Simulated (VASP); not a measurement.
## G0W0 gap of BN (Qingsongite) against strain

How does the quasiparticle gap of BN (Qingsongite) follow strain, and does the starting functional get the slope right? The cell is of the zinc-blende type, one of the forms listed for this formula. The start is a cell from a database of measured crystal structures.

Program: VASP 6.6.1. Level of theory: PBE; plane waves and PAW (N_GW, B_GW), in the first sound run; inputs show where later runs differ. Results are calculated unless marked as measured.

## 1. Set-up

Symmetry: F-43m, No. 216, cubic system. Conventional cell: a = 3.615 Å, b = 3.615 Å, c = 3.615 Å, α = 90.00°, β = 90.00°, γ = 90.00°. Nearest to N lie 4 B at 1.57 Å. Nearest to B lie 4 N at 1.57 Å. Farther neighbours and most contacts between anions are not listed.

Structure file:

```xyz
2
Lattice="0.0000 1.8075 1.8075 1.8075 0.0000 1.8075 1.8075 1.8075 0.0000" Properties=species:S:1:pos:R:3 pbc="T T T"
N     2.7113    2.7113    2.7113
B     0.0000    0.0000    0.0000
```

## 2. Ground state

The orbitals come from a self-consistent PBE run with a tight EDIFF and a narrow smearing. KPOINTS_OPT adds the bands along a path, which shows whether the mesh holds the band edges.

Input file INCAR:

```
SYSTEM = BN
PREC = Accurate
ENCUT = 450
EDIFF = 1E-08
NELM = 100
ISMEAR = 0
SIGMA = 0.01
LREAL = .FALSE.
ALGO = Normal
GGA = PE
NBANDS = 10
LORBIT = 11
LWAVE = .TRUE.
LCHARG = .FALSE.
KPAR = 8
```

Input file POSCAR:

```
BN
1.0
    0.0000000000      1.8075000000      1.8075000000
    1.8075000000      0.0000000000      1.8075000000
    1.8075000000      1.8075000000      0.0000000000
N B
1 1
Direct
    0.7500000000      0.7500000000      0.7500000000
    0.0000000000      0.0000000000      0.0000000000
```

Input file KPOINTS:

```
Automatic mesh
0
Gamma
8 8 8
0 0 0
```

Input file KPOINTS_OPT:

```
Line mode
12
Line-mode
Reciprocal
  0.00000000   0.00000000   0.00000000 GAMMA
  0.50000000   0.00000000   0.50000000 X

  0.50000000   0.00000000   0.50000000 X
  0.50000000   0.25000000   0.75000000 W

  0.50000000   0.25000000   0.75000000 W
  0.37500000   0.37500000   0.75000000 K

  0.37500000   0.37500000   0.75000000 K
  0.00000000   0.00000000   0.00000000 GAMMA

  0.00000000   0.00000000   0.00000000 GAMMA
  0.50000000   0.50000000   0.50000000 L

  0.50000000   0.50000000   0.50000000 L
  0.62500000   0.25000000   0.62500000 U

  0.62500000   0.25000000   0.62500000 U
  0.50000000   0.25000000   0.75000000 W

  0.50000000   0.25000000   0.75000000 W
  0.50000000   0.50000000   0.50000000 L

  0.50000000   0.50000000   0.50000000 L
  0.37500000   0.37500000   0.75000000 K

  0.62500000   0.25000000   0.62500000 U
  0.50000000   0.00000000   0.50000000 X
```

PAW data sets: N_GW and B_GW (PBE family, release 64).

Started as:

```console
> mpirun -np 8 vasp_std
```

Log:

```text
[banner, memory and clock lines left out]
running    8 mpi-ranks, on    1 nodes
 distrk:  each k-point on    1 cores,    8 groups
 distr:  one band on    1 cores,    1 groups

 POSCAR found type information on POSCAR N B
 POSCAR found :  2 types and       2 ions
|                                                                             |
|           W    W    AA    RRRRR   N    N  II  N    N   GGGG   !!!           |
|           W    W   A  A   R    R  NN   N  II  NN   N  G    G  !!!           |
|           W    W  A    A  R    R  N N  N  II  N N  N  G       !!!           |
|           W WW W  AAAAAA  RRRRR   N  N N  II  N  N N  G  GGG   !            |
|           WW  WW  A    A  R   R   N   NN  II  N   NN  G    G                |
|           W    W  A    A  R    R  N    N  II  N    N   GGGG   !!!           |
|                                                                             |
|     For optimal performance we recommend to set                             |
|       NCORE = 2 up to number-of-cores-per-socket                            |
|     NCORE specifies how many cores store one orbital (NPAR=cpu/NCORE).      |
|     This setting can greatly improve the performance of VASP for DFT.       |
|     The default, NCORE=1 might be grossly inefficient on modern             |
|     multi-core architectures or massively parallel machines. Do your        |
|     Unfortunately you need to use the default for GW and RPA                |
|     calculations (for HF NCORE is supported but not extensively tested      |
|     yet).                                                                   |
|                                                                             |

 LDA part: xc-table for (Slater+PW92), standard interpolation
 POSCAR, INCAR and KPOINTS ok, starting setup
 FFT: planning ... GRIDC
 FFT: planning ... GRID_SOFT
 FFT: planning ... GRID
 WAVECAR not read
 entering main loop
       N       E                     dE             d eps       ncg     rms          rms(c)
DAV:   1     0.248311997435E+02    0.24831E+02   -0.47946E+03   604   0.792E+02
DAV:   2    -0.174185307079E+02   -0.42250E+02   -0.38754E+02   698   0.233E+02
DAV:   3    -0.183788223001E+02   -0.96029E+00   -0.95764E+00   690   0.296E+01
DAV:   4    -0.183832673975E+02   -0.44451E-02   -0.44442E-02   694   0.233E+00
DAV:   5    -0.183832940394E+02   -0.26642E-04   -0.26641E-04   732   0.164E-01    0.604E+00
DAV:   6    -0.175381001719E+02    0.84519E+00   -0.28544E+00   812   0.142E+01    0.229E+00
DAV:   7    -0.174606375021E+02    0.77463E-01   -0.87268E-02   814   0.308E+00    0.118E+00
DAV:   8    -0.174464870485E+02    0.14150E-01   -0.38512E-02   836   0.197E+00    0.142E-01
DAV:   9    -0.174469016609E+02   -0.41461E-03   -0.10617E-03   650   0.312E-01    0.385E-02
DAV:  10    -0.174469029689E+02   -0.13080E-05   -0.90033E-05   696   0.104E-01    0.937E-03
DAV:  11    -0.174469074635E+02   -0.44946E-05   -0.71582E-06   674   0.260E-02    0.375E-03
DAV:  12    -0.174469073133E+02    0.15022E-06   -0.87395E-07   768   0.970E-03    0.461E-04
DAV:  13    -0.174469073640E+02   -0.50752E-07   -0.26806E-08   674   0.157E-03    0.748E-05
DAV:  14    -0.174469073772E+02   -0.13210E-07   -0.91227E-10   410   0.313E-04    0.303E-05
DAV:  15    -0.174469073762E+02    0.98100E-09   -0.79406E-11   366   0.141E-04
   1 F= -.17446907E+02 E0= -.17446907E+02  d E =-.202802E-66
 Start KPOINTS_OPT (optional k-point list driver)
k-point batch [1-29\120]
       N       E                     dE             ncg
DAV:   1     0.112746825542E+04   -0.94287E+04      580
DAV:   2    -0.848582127747E+02   -0.12123E+04      740
DAV:   3    -0.108358713520E+03   -0.23501E+02      748
DAV:   4    -0.108453192379E+03   -0.94479E-01      666
DAV:   5    -0.108453642744E+03   -0.45036E-03      706
DAV:   6    -0.108453645999E+03   -0.32550E-05      702
DAV:   7    -0.108453646026E+03   -0.26354E-07      718
DAV:   8    -0.108453646026E+03   -0.70912E-11      694
[...]
k-point batch [117-120\120]
       N       E                     dE             ncg
DAV:   1     0.981522066877E+04   -0.15542E+04       80
DAV:   2     0.966033923756E+04   -0.15488E+03       88
DAV:   3     0.965782800869E+04   -0.25112E+01      112
DAV:   4     0.965782070021E+04   -0.73085E-02       90
DAV:   5     0.965782066247E+04   -0.37746E-04      108
DAV:   6     0.965782066236E+04   -0.10920E-06      102
DAV:   7     0.965782066236E+04    0.17644E-09      108
 writing wavefunctions
```

Elapsed: 1.6 s, on 8 MPI ranks of Intel Xeon 6975P-C (Granite Rapids), shared host; peak memory 0.84 GiB; 7.9 s of CPU time.

The logs omit lines about the potential files and the build; timing stands in the text.

Parts of OUTCAR (step 2):

```text
ion  position               nearest neighbor table
   1  0.750  0.750  0.750-   2 1.57   2 1.57   2 1.57   2 1.57
   2  0.000  0.000  0.000-   1 1.57   1 1.57   1 1.57   1 1.57

  LATTYP: Found a face centered cubic cell.
 ALAT       =     3.6150000000

 Subroutine GETGRP returns: Found 24 space group operations
 (whereof 24 operations were pure point group operations)

The static configuration has the point symmetry T_d .

 Found     29 irreducible k-points:

   k-points           NKPTS =     29   k-points in BZ     NKDIM =     29   number of bands    NBANDS=     10

   dimension x,y,z NGX =    18 NGY =   18 NGZ =   18
   dimension x,y,z NGXF=    36 NGYF=   36 NGZF=   36

   ENCUT  =  450.0 eV  33.07 Ry    5.75 a.u.   4.42  4.42  4.42*2*pi/ulx,y,z

   NELECT =       8.0000    total number of electrons

 k-points in reciprocal lattice and weights: Automatic mesh
   0.00000000  0.00000000  0.00000000       0.002
   0.12500000  0.00000000  0.00000000       0.016
   0.25000000  0.00000000  0.00000000       0.016
   0.37500000  0.00000000  0.00000000       0.016
   0.50000000  0.00000000  0.00000000       0.008
   0.12500000  0.12500000  0.00000000       0.012
   0.25000000  0.12500000  0.00000000       0.047
   0.37500000  0.12500000  0.00000000       0.047
   0.50000000  0.12500000  0.00000000       0.047
[...]
-0.37500000  0.50000000  0.12500000       0.023
  -0.25000000  0.50000000  0.25000000       0.012

 average (electrostatic) potential at core
       1 -59.3488       2 -24.4181

 E-fermi :   7.5830

 k-point     1 :       0.0000    0.0000    0.0000
  band No.  band energies     occupation
      1     -12.7713      2.00000
      2       7.4633      2.00000
      3       7.4633      2.00000
      4       7.4633      2.00000
      5      16.2832      0.00000
      6      16.2832      0.00000
      7      16.2832      0.00000
      8      17.8049      0.00000
      9      32.2092      0.00000
    ...

 k-point     2 :       0.1250    0.0000    0.0000
  band No.  band energies     occupation
      1     -12.3931      2.00000
      2       5.5852      2.00000
      3       7.0805      2.00000
      4       7.0805      2.00000
      5      16.6509      0.00000
      6      16.8541      0.00000
      7      16.8541      0.00000
      8      18.9896      0.00000
      9      31.7671      0.00000
    ...

 k-point     3 :       0.2500    0.0000    0.0000
  band No.  band energies     occupation
      1     -11.2935      2.00000
      2       1.9847      2.00000
      3       6.3339      2.00000
      4       6.3339      2.00000
      5      17.1066      0.00000
      6      17.8045      0.00000
      7      17.8045      0.00000
      8      21.0348      0.00000
      9      30.9176      0.00000
    ...

  Total       -0.0477013     -0.0477013     -0.0477013      0.0000000      0.0000000      0.0000000
  in kB       -6.4710709     -6.4710709     -6.4710709      0.0000000      0.0000000      0.0000000
  external PRESSURE =      -6.4710709 kB  Pullay stress =       0.0000000 kB

  energy-cutoff  :      450.00
  volume of cell :       11.81
      direct lattice vectors                 reciprocal lattice vectors
     0.000000000  1.807500000  1.807500000    -0.276625173  0.276625173  0.276625173
     1.807500000  0.000000000  1.807500000     0.276625173 -0.276625173  0.276625173
     1.807500000  1.807500000  0.000000000     0.276625173  0.276625173 -0.276625173

 POSITION                                       TOTAL-FORCE (eV/Angst)
 -----------------------------------------------------------------------------------
      2.71125      2.71125      2.71125         0.000000      0.000000     -0.000000
      0.00000      0.00000      0.00000        -0.000000     -0.000000      0.000000
 -----------------------------------------------------------------------------------
    total drift:                               -0.000001     -0.000001     -0.000001

  FREE ENERGIE OF THE ION-ELECTRON SYSTEM (eV)
  ---------------------------------------------------
  free  energy   TOTEN  =       -17.4469073762 eV

  energy  without entropy=      -17.4469073762  energy(sigma->0) =      -17.44690738

 total charge
# of ion       s       p       d       tot
------------------------------------------
    1        1.177   2.687   0.000   3.864
    2        0.641   1.257   0.000   1.898
--------------------------------------------------
tot          1.819   3.944   0.000   5.762

[... 3 further parts left out ...]
```

This step gave:

| Quantity | Value |
| --- | --- |
| free energy (TOTEN) | -17.45 eV |
| Fermi energy | 7.583 eV |
| pressure | -0.6471 GPa |
| least gap on mesh and path | 4.460 eV |
| least direct gap on mesh and path | 8.820 eV |

The highest empty bands on the path are converged less tightly, to about 0.1 eV. Electronic bands along the path, in eV, zero at the valence-band top; v1 is the highest filled band, c1 the lowest empty one:

```
          point      v3     v2     v1     c1     c2     c3     c4
              Γ    0.00   0.00   0.00   8.82   8.82   8.82  10.34
0.55 of the way   -4.54  -3.32  -3.32   6.50  11.21  14.04  14.04
              X   -8.92  -4.91  -4.91   4.46   9.23  17.93  17.93
0.55 of the way   -8.43  -5.88  -5.84   6.85  11.18  15.95  17.30
              W   -7.59  -6.96  -6.51   9.60  13.31  14.51  14.65
0.55 of the way   -7.98  -7.47  -4.94   7.99  13.05  14.73  16.53
              K   -8.13  -7.66  -4.07   6.91  12.87  15.83  16.69
0.55 of the way   -5.14  -3.43  -0.90  10.38  10.58  10.93  13.34
              Γ    0.00   0.00   0.00   8.82   8.82   8.82  10.34
0.55 of the way   -6.15  -1.26  -1.26   9.72  10.46  10.46  13.88
              L  -10.69  -1.94  -1.94  10.14  10.71  10.71  15.26
0.55 of the way   -9.80  -4.82  -2.99   8.67  13.04  13.09  15.56
              U   -8.13  -7.66  -4.07   6.91  12.87  15.83  16.69
0.55 of the way   -7.92  -7.39  -5.25   8.37  13.13  14.47  16.28
              W   -7.59  -6.96  -6.51   9.60  13.31  14.51  14.65
0.55 of the way   -9.87  -4.46  -3.20   9.66  11.04  13.93  15.72
              L  -10.69  -1.94  -1.94  10.14  10.71  10.71  15.26
0.45 of the way  -10.07  -4.09  -2.73   9.10  12.34  12.46  15.63
              K   -8.13  -7.66  -4.07   6.91  12.87  15.83  16.69
      jump to U   -8.13  -7.66  -4.07   6.91  12.87  15.83  16.69
0.45 of the way   -8.67  -6.13  -4.65   5.55  10.36  17.23  17.49
              X   -8.92  -4.91  -4.91   4.46   9.23  17.93  17.93
```

Of the projections kept (N, B), the largest for each band there; the rest of the weight can lie on other orbitals:

```
point      v3      v2      v1      c1      c2      c3      c4
    Γ  N 0.86  N 0.86  N 0.86  B 0.93  B 0.93  B 0.93  N 0.74
    X  N 0.54  N 0.62  N 0.62  B 0.56  B 0.91  B 0.57  B 0.57
    W  B 0.51  N 0.66  N 0.54  N 0.87  B 0.74  B 1.00  B 0.52
    K  N 0.51  N 0.59  N 0.64  B 0.56  B 0.59  B 0.61  B 0.63
    Γ  N 0.86  N 0.86  N 0.86  B 0.93  B 0.93  B 0.93  N 0.74
    L  N 0.50  N 0.72  N 0.72  B 0.60  B 0.79  B 0.79  N 0.79
```

The electronic bands as a text plot (rows in eV, shown from -8.0 to 10.3 only):

```
   10.0 | +    +   +        +  ++ +  +++++++      +  ++ ++     +
    9.2 |+      +++  ++    +   +++++++      +    + ++     +     +
    8.4 |++            +  +                  +             +
    7.7 |  ++       +                         + +           +
    6.9 |               ++                     +             +
    6.1 |    ++                                               +
    5.4 |      +   +                                           +
    4.6 |       +++                                             +
    3.8 |
    3.1 |
    2.3 |
    1.6 |
    0.8 |
    0.0 |*                     *****
   -0.7 | *                   * ** ***
   -1.5 |  *                 * **     ***
   -2.3 |   *              **  *    *    ***           ****
   -3.0 |    *            *                ***       **    *
   -3.8 |     *          *    *      *      * **      *   * **
   -4.6 |    * ***      *    *                  *   **     *  ***
   -5.3 |     *   **   *    * *              *     *            *
   -6.1 |           * *    * *        *          *  *       *  *
   -6.9 |      *     **   *                   *  ***          *
   -7.6 |       *    *****  *          *       ****          *
         Γ       X    W  K        Γ      L     U  W     L   K|U X
```

The cell has a gap of 4.46 eV on mesh and path.

## 3. Empty bands

ALGO = Exact makes the empty bands from the converged ground state in one step. LOPTICS writes the k-derivatives of the orbitals (WAVEDER), which give the long-wavelength limit of the screening.

Input file INCAR:

```
SYSTEM = BN
PREC = Accurate
ENCUT = 450
ISMEAR = 0
SIGMA = 0.01
LREAL = .FALSE.
GGA = PE
NBANDS = 56
ALGO = Exact
NELM = 1
LWAVE = .TRUE.
LCHARG = .FALSE.
LOPTICS = .TRUE.
NEDOS = 1000
CSHIFT = 0.1
```

POSCAR is that of step 2.

KPOINTS is that of step 2.

Started as:

```console
> mpirun -np 8 vasp_std
```

Log:

```text
[banner, memory and clock lines left out]
running    8 mpi-ranks, on    1 nodes
 distrk:  each k-point on    8 cores,    1 groups
 distr:  one band on    1 cores,    8 groups

 POSCAR found type information on POSCAR N B
 POSCAR found :  2 types and       2 ions
 [... a notice as in an earlier step ...]

 LDA part: xc-table for (Slater+PW92), standard interpolation
 found WAVECAR, reading the header
  number of bands has changed, file:    10 present:    56
  trying to continue reading WAVECAR, but it might fail
 POSCAR, INCAR and KPOINTS ok, starting setup
 FFT: planning ... GRIDC
 FFT: planning ... GRID_SOFT
 FFT: planning ... GRID
 reading WAVECAR
 random initialization beyond band           10
 the WAVECAR file was read successfully
 initial charge from wavefunction
 entering main loop
       N       E                     dE             d eps       ncg     rms          rms(c)
DIA:   1    -0.174469073757E+02   -0.17447E+02    0.00000E+00     0   0.000E+00
   1 F= -.17446907E+02 E0= -.17446907E+02  d E =-.172661E-14
 writing wavefunctions
 optical routines
 imaginary and real dielectric function
 recalculating local potential from charge density
 direction            1
 direction            2
 direction            3
```

Wall time 1.4 s (8 MPI ranks); peak memory 0.8 GiB.

OUTCAR, selected parts (step 3):

```text
The static configuration has the point symmetry T_d .

 Found     29 irreducible k-points:

   k-points           NKPTS =     29   k-points in BZ     NKDIM =     29   number of bands    NBANDS=     56

   NELECT =       8.0000    total number of electrons

 E-fermi :   7.5119

 k-point     2 :       0.1250    0.0000    0.0000
  band No.  band energies     occupation
      1     -12.3931      2.00000
      2       5.5852      2.00000
      3       7.0805      2.00000
      4       7.0805      2.00000
      5      16.6509      0.00000
      6      16.8541      0.00000
      7      16.8541      0.00000
      8      18.9896      0.00000
      9      31.7648      0.00000
    ...

 k-point     3 :       0.2500    0.0000    0.0000
  band No.  band energies     occupation
      1     -11.2935      2.00000
      2       1.9847      2.00000
      3       6.3339      2.00000
      4       6.3339      2.00000
      5      17.1066      0.00000
      6      17.8045      0.00000
      7      17.8045      0.00000
      8      21.0348      0.00000
      9      30.9167      0.00000
    ...

  Total       -0.0476874     -0.0476874     -0.0476874     -0.0000000      0.0000000     -0.0000000
  in kB       -6.4691817     -6.4691817     -6.4691817     -0.0000000      0.0000000     -0.0000000
  external PRESSURE =      -6.4691817 kB  Pullay stress =       0.0000000 kB

 POSITION                                       TOTAL-FORCE (eV/Angst)
 -----------------------------------------------------------------------------------
      2.71125      2.71125      2.71125        -0.000000     -0.000000     -0.000000
      0.00000      0.00000      0.00000         0.000000      0.000000      0.000000
 -----------------------------------------------------------------------------------
    total drift:                               -0.000001     -0.000001     -0.000001

  FREE ENERGIE OF THE ION-ELECTRON SYSTEM (eV)
  ---------------------------------------------------
  free  energy   TOTEN  =       -17.4469073757 eV

  energy  without entropy=      -17.4469073757  energy(sigma->0) =      -17.44690738

 plasma frequency squared (from intraband transitions) (eV^2)
  --------------------------------------------------------------------------------------
       0.000      -0.000       0.000
      -0.000       0.000       0.000
       0.000       0.000       0.000

[... 12 parts as in an earlier step ...]
```

The gap is read on the k-mesh alone, so it is an upper bound where the band edges lie off the mesh.

A gap read on the k-mesh alone can miss the band edges.

This step gave:

| Quantity | Value |
| --- | --- |
| gap on the k-mesh | 4.460 eV |
| least direct gap on the k-mesh | 8.820 eV |

WAVECAR now holds 56 bands for 8 electrons. Its independent-particle dielectric tensor has xx, yy, zz = 4.7, 4.7, 4.7 on this mesh, which isn't tested for convergence in mesh or bands and lacks local fields.

[end of part 1 of 4]

[Lines on the potential files, build, host, timing and source positions are cut from VASP's logs without a mark.]

[Logs are printed without paths, hosts, clocks, repeated set-up lines and the standing remarks that a program may print on its own settings, such as how far it seeks lower states.]

[Hosts, paths, dates, database ids (printed as entryN), source tags and the programs' standing remarks are cut or masked in the printed files.]

[Pressures printed for these runs are not shown converged in the cutoff: they can be off by several GPa and have the wrong sign.]

[In band tables of VASP the shares of atoms and orbitals are scaled to a sum of 1 inside the atoms' spheres.]
